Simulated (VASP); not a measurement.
# ScZn (Pm-3m) in VASP: a series of runs

Runs on ScZn. Level: r2SCAN. Tasks: relaxation of the atoms.

Program: VASP 6.6.1. These are calculated values, not measurements. Logs are shortened: lines on timing, memory, paths and dates and some standing lists are left out, and cuts for length are marked.

## (1) The cell of the first run

Symmetry: Pm-3m, No. 221, cubic system. The conventional cell has a = 3.288 Å, b = 3.288 Å, c = 3.288 Å, α = 90.00°, β = 90.00°, γ = 90.00°. Sc (site symmetry m-3m) has 8 Zn at 2.85 Å and 6 Sc at 3.29 Å within 3.8 Å. Within 3.8 Å of Zn (site symmetry m-3m) lie 8 Sc at 2.85 Å and 6 Zn at 3.29 Å.

## (2) Relaxation of the atoms, r2SCAN

File POSCAR:

```
ScZn
1.0
    3.2876532100      0.0000000000      0.0000000000
    0.0000000000      3.2876532100      0.0000000000
    0.0000000000      0.0000000000      3.2876532100
Sc Zn
1 1
Direct
    0.0000000000      0.0000000000      0.0000000000
    0.5000000000      0.5000000000      0.5000000000
```

File INCAR.step1:

```
ALGO     = Normal         # electronic algorithm
EDIFF    = 1E-4           # SCF threshold, eV
ENCUT    = 520            # plane-wave cutoff, eV
GGA      = PE             # functional
ISMEAR   = -1             # smearing method
LASPH    = T              # aspherical terms in the spheres
LCHARG   = F              # write CHGCAR
LREAL    = F              # projectors in reciprocal space
LWAVE    = T              # write WAVECAR
NELM     = 100            # most SCF steps
PREC     = Accurate       # precision mode
SIGMA    = 0.1            # smearing width, eV
```

File INCAR.step2:

```
ALGO     = Normal         # electronic algorithm
EDIFF    = 1E-6           # SCF threshold, eV
EDIFFG   = -0.01          # ionic threshold
ENCUT    = 520            # plane-wave cutoff, eV
IBRION   = 2              # ionic algorithm
ISIF     = 2              # what is computed and relaxed
ISMEAR   = -1             # smearing method
ISTART   = 1            
LASPH    = T              # aspherical terms in the spheres
LCHARG   = F              # write CHGCAR
LMIXTAU  = T            
LREAL    = F              # projectors in reciprocal space
LWAVE    = F              # write WAVECAR
METAGGA  = R2SCAN         # meta-GGA
NELM     = 100            # most SCF steps
NSW      = 50             # ionic steps
PREC     = Accurate       # precision mode
SIGMA    = 0.1            # smearing width, eV
```

File KPOINTS:

```
k-points
0
Gamma
  10 10 10
```

Potentials or basis: VASP PAW PBE potentials, release 64 (Sc_sv, Zn).

On the command line:

```bash
$ cat potpaw_PBE.64/Sc_sv/POTCAR potpaw_PBE.64/Zn/POTCAR > POTCAR
$ cp INCAR.step1 INCAR
$ mpirun -np 1 vasp_std > vasp.out
$ cp INCAR.step2 INCAR
$ mpirun -np 1 vasp_std > vasp.out
```

OUTCAR:

```text
EDIFF = 1E-6
   EDIFFG = -0.01
   ENCUT = 520
   IBRION = 2
   ISIF = 2
   ISMEAR = -1
   ISTART = 1
   LASPH = T
   LREAL = F
   METAGGA = R2SCAN
   NELM = 100
   NSW = 50
   PREC = Accurate

 ion  position               nearest neighbor table
   1  0.000  0.000  0.000-   2 2.85   2 2.85   2 2.85   2 2.85   2 2.85   2 2.85   2 2.85   2 2.85

   2  0.500  0.500  0.500-   1 2.85   1 2.85   1 2.85   1 2.85   1 2.85   1 2.85   1 2.85   1 2.85

  LATTYP: Found a simple cubic cell.
 ALAT       =     3.2876532100

  Lattice vectors:

 A1 = (   3.2876532100,   0.0000000000,   0.0000000000)
 A2 = (   0.0000000000,   3.2876532100,   0.0000000000)
 A3 = (   0.0000000000,   0.0000000000,   3.2876532100)

Analysis of symmetry for initial positions (statically):
=====================================================================
 Subroutine PRICEL returns:
 Original cell was already a primitive cell.

 Routine SETGRP: Setting up the symmetry group for a
 simple cubic supercell.

 Subroutine GETGRP returns: Found 48 space group operations
 (whereof 48 operations were pure point group operations)
 out of a pool of 48 trial point group operations.

The static configuration has the point symmetry O_h .

Analysis of symmetry for dynamics (positions and initial velocities):
=====================================================================
 Subroutine PRICEL returns:
 Original cell was already a primitive cell.

 Routine SETGRP: Setting up the symmetry group for a
 simple cubic supercell.

 Subroutine GETGRP returns: Found 48 space group operations
 (whereof 48 operations were pure point group operations)
 out of a pool of 48 trial point group operations.

The dynamic configuration has the point symmetry O_h .

 Subroutine INISYM returns: Found 48 space group operations
 (whereof 48 operations are pure point group operations),
 and found     1 'primitive' translations

----------------------------------------------------------------------------------------

                                     Primitive cell

  volume of cell :      35.5351

  direct lattice vectors                    reciprocal lattice vectors
     3.287653210  0.000000000  0.000000000     0.304168334  0.000000000  0.000000000
     0.000000000  3.287653210  0.000000000     0.000000000  0.304168334  0.000000000
     0.000000000  0.000000000  3.287653210     0.000000000  0.000000000  0.304168334

  length of vectors
     3.287653210  3.287653210  3.287653210     0.304168334  0.304168334  0.304168334

  position of ions in fractional coordinates (direct lattice)
     0.000000000  0.000000000  0.000000000
[... 86 lines left out ...]
   POTIM  = 0.5000    time-step for ionic-motion
   TEBEG  =    0.0;   TEEND  =   0.0 temperature during run
   PSTRESS=    0.0 pullay stress
   NELECT =      23.0000    total number of electrons
   NUPDOWN=      -1.0000    fix difference up-down
   EMIN   =  10.00;   EMAX   =-10.00  energy-range for DOS
   EFERMI =   0.00;   METHOD = LEGACY
   ISMEAR =    -1;   SIGMA  =   0.10  broadening in eV -4-tet -1-fermi 0-gaus
   EFERMI_NEDOS =   21; number of points for ismear=-14 and -15
   IALGO  =     38    algorithm
   IMIX   =      4    mixing-type and parameters
     AMIX     =   0.40;   BMIX     =  1.00
     AMIX_MAG =   1.60;   BMIX_MAG =  1.00
  volume/ion in A,a.u.               =      17.77       119.90
  Fermi-wavevector in a.u.,A,eV,Ry     =   1.416114  2.676067 27.284822  2.005378
  Thomas-Fermi vector in A             =   2.537482
   LORBIT       =      0    0 simple, 1 ext, 2 COOP (PROOUT), +10 PAW based schemes
   METAGGA = R2SCAN    functional components
   LHFCALC =     F    Hartree Fock is set to
   AEXX    =    0.0000 exact exchange contribution
   IVDW    =     0    specifies the selected vdW correction
   LEPSILON=     F    determine dielectric tensor
   LRPA    =     F    only Hartree local field effects (RPA)
 conjugate gradient relaxation of ions
 non-spin polarized calculation
  energy-cutoff  :      520.00
  volume of cell :       35.54
 maximum number of plane-waves:       976
   NGX = 13   NGY = 13   NGZ = 13

 number of electron      22.9999966 magnetization

 Free energy of the ion-electron system (eV)
  ---------------------------------------------------
  ext. energy  EPLUGINS =         0.00000000
  ---------------------------------------------------
  free energy    TOTEN  =       -21.10939812 eV

  energy without entropy =      -21.05878633  energy(sigma->0) =      -21.08409223

 E-fermi :   4.0269     XC(G=0): -11.9880

 val. band max:        4.0120117776   @ k =   0.2000   0.2000   0.1000
 cond. band min:       4.0825897078   @ k =   0.3000   0.2000   0.2000
 fundamental gap:      0.0705779302
 Fermi energy:         4.0268606626

 k-point     1 :       0.0000    0.0000    0.0000
  band No.  band energies     occupation
      1     -47.6617      2.00000
      2     -25.2311      2.00000
      3     -25.2311      2.00000
      4     -25.2311      2.00000
      5      -4.3145      2.00000
      6      -3.5960      2.00000
      7      -3.5960      2.00000
      8      -3.2195      2.00000
      9      -3.2195      2.00000
     10      -3.2195      2.00000
     11       4.1985      0.30457
     12       4.1985      0.30457
     13       7.3551      0.00000
     14       7.3551      0.00000
[... 401 lines left out ...]
      2     -25.3733      2.00000
      3     -25.2381      2.00000
      4     -25.2362      2.00000
      5      -3.4903      2.00000
      6      -3.4475      2.00000
      7      -3.3249      2.00000
      8      -3.2878      2.00000
      9      -3.2258      2.00000
     10      -2.5021      2.00000
     11       2.7828      1.99999
     12       4.4184      0.03909
     13       5.6912      0.00000
     14       5.7806      0.00000
     15       7.0681      0.00000

 [... further k-points ...]
[... 5 lines left out ...]
  --------------------------------------------------------------------------------------
  -------------------------------------------------------------------------------------
  Total        0.8913826      0.8913826      0.8913826      0.0000000     -0.0000000      0.0000000
  in kB       40.1898829     40.1898829     40.1898829      0.0000000     -0.0000000      0.0000000
  external PRESSURE =      40.1898829 kB  Pullay stress =       0.0000000 kB

 VOLUME and BASIS-vectors are now :
 -----------------------------------------------------------------------------
  energy-cutoff  :      520.00
  volume of cell :       35.54
      direct lattice vectors                 reciprocal lattice vectors
     3.287653210  0.000000000  0.000000000     0.304168334  0.000000000  0.000000000
     0.000000000  3.287653210  0.000000000     0.000000000  0.304168334  0.000000000
     0.000000000  0.000000000  3.287653210     0.000000000  0.000000000  0.304168334

 POSITION                                       TOTAL-FORCE (eV/Angst)
 -----------------------------------------------------------------------------------
      0.00000      0.00000      0.00000         0.000000      0.000000      0.000000
      1.64383      1.64383      1.64383         0.000000      0.000000      0.000000
 -----------------------------------------------------------------------------------
    total drift:                                0.000000      0.000000     -0.000000

  FREE ENERGIE OF THE ION-ELECTRON SYSTEM (eV)
  ---------------------------------------------------
  free  energy   TOTEN  =       -21.1093981187 eV

  energy  without entropy=      -21.0587863332  energy(sigma->0) =      -21.08409223

 reached required accuracy - stopping structural energy minimisation
```

OUTCAR.step1:

```text
EDIFF = 1E-4
   ENCUT = 520
   GGA = PE
   ISMEAR = -1
   LASPH = T
   LREAL = F
[... 651 lines left out ...]
 -----------------------------------------------------------------------------------
      0.00000      0.00000      0.00000         0.000000      0.000000      0.000000
      1.64383      1.64383      1.64383         0.000000      0.000000      0.000000
 -----------------------------------------------------------------------------------
    total drift:                                0.000000      0.000000     -0.000000

  FREE ENERGIE OF THE ION-ELECTRON SYSTEM (eV)
  ---------------------------------------------------
  free  energy   TOTEN  =        -8.1116410258 eV

  energy  without entropy=       -8.0509885506  energy(sigma->0) =       -8.08131479
```

OSZICAR.step1:

```text
N       E                     dE             d eps       ncg     rms          rms(c)
DAV:   1     0.154559791593E+03    0.15456E+03   -0.11004E+04  1688   0.190E+03
DAV:   2    -0.314916718975E+01   -0.15771E+03   -0.15670E+03  1732   0.468E+02
DAV:   3    -0.909394794475E+01   -0.59448E+01   -0.58973E+01  2587   0.102E+02
DAV:   4    -0.915224566356E+01   -0.58298E-01   -0.58029E-01  1894   0.886E+00
DAV:   5    -0.915392591295E+01   -0.16802E-02   -0.16802E-02  2649   0.154E+00    0.717E+00
DAV:   6    -0.818095705534E+01    0.97297E+00   -0.30826E+00  2233   0.250E+01    0.238E+00
DAV:   7    -0.812201286200E+01    0.58944E-01   -0.42775E-01  2417   0.634E+00    0.907E-01
DAV:   8    -0.811430984315E+01    0.77030E-02   -0.33966E-02  2303   0.277E+00    0.582E-01
DAV:   9    -0.811176265436E+01    0.25472E-02   -0.35748E-03  2015   0.903E-01    0.849E-02
DAV:  10    -0.811167329614E+01    0.89358E-04   -0.22683E-03  2233   0.524E-01    0.446E-02
DAV:  11    -0.811164102583E+01    0.32270E-04   -0.32995E-04  1813   0.190E-01
   1 F= -.81116410E+01 E0= -.80813148E+01  d E =-.606525E-01
```

Run time: 52 s. Hardware: 1 thread of AMD EPYC 9R45 (Zen 5), shared host; peak memory 0.14 GiB.

Results:

- Free energy: -21.1094 eV
- Pressure after relaxing: 4.0 GPa
- Band gap on the k mesh: zero (an odd number of electrons rules out a gap without spin polarisation)

Final structure:
```cif
data_structure
_symmetry_space_group_name_H-M 'P 1'
_symmetry_Int_Tables_number 1
_cell_length_a 3.2877
_cell_length_b 3.2877
_cell_length_c 3.2877
_cell_angle_alpha 90.000
_cell_angle_beta 90.000
_cell_angle_gamma 90.000
_cell_volume 35.54
loop_
_atom_site_label
_atom_site_type_symbol
_atom_site_fract_x
_atom_site_fract_y
_atom_site_fract_z
_atom_site_occupancy
Sc1 Sc 0.00000 0.00000 0.00000 1
Zn1 Zn 0.50000 0.50000 0.50000 1
```

Caveat: the relaxation stopped at its first step, so nothing moved; the PAW data sets were made with another functional, which shifts forces and pressure a little.

[end of part 1 of 2]

The gap in the log of VASP goes by the Fermi energy; the results here count the filled bands.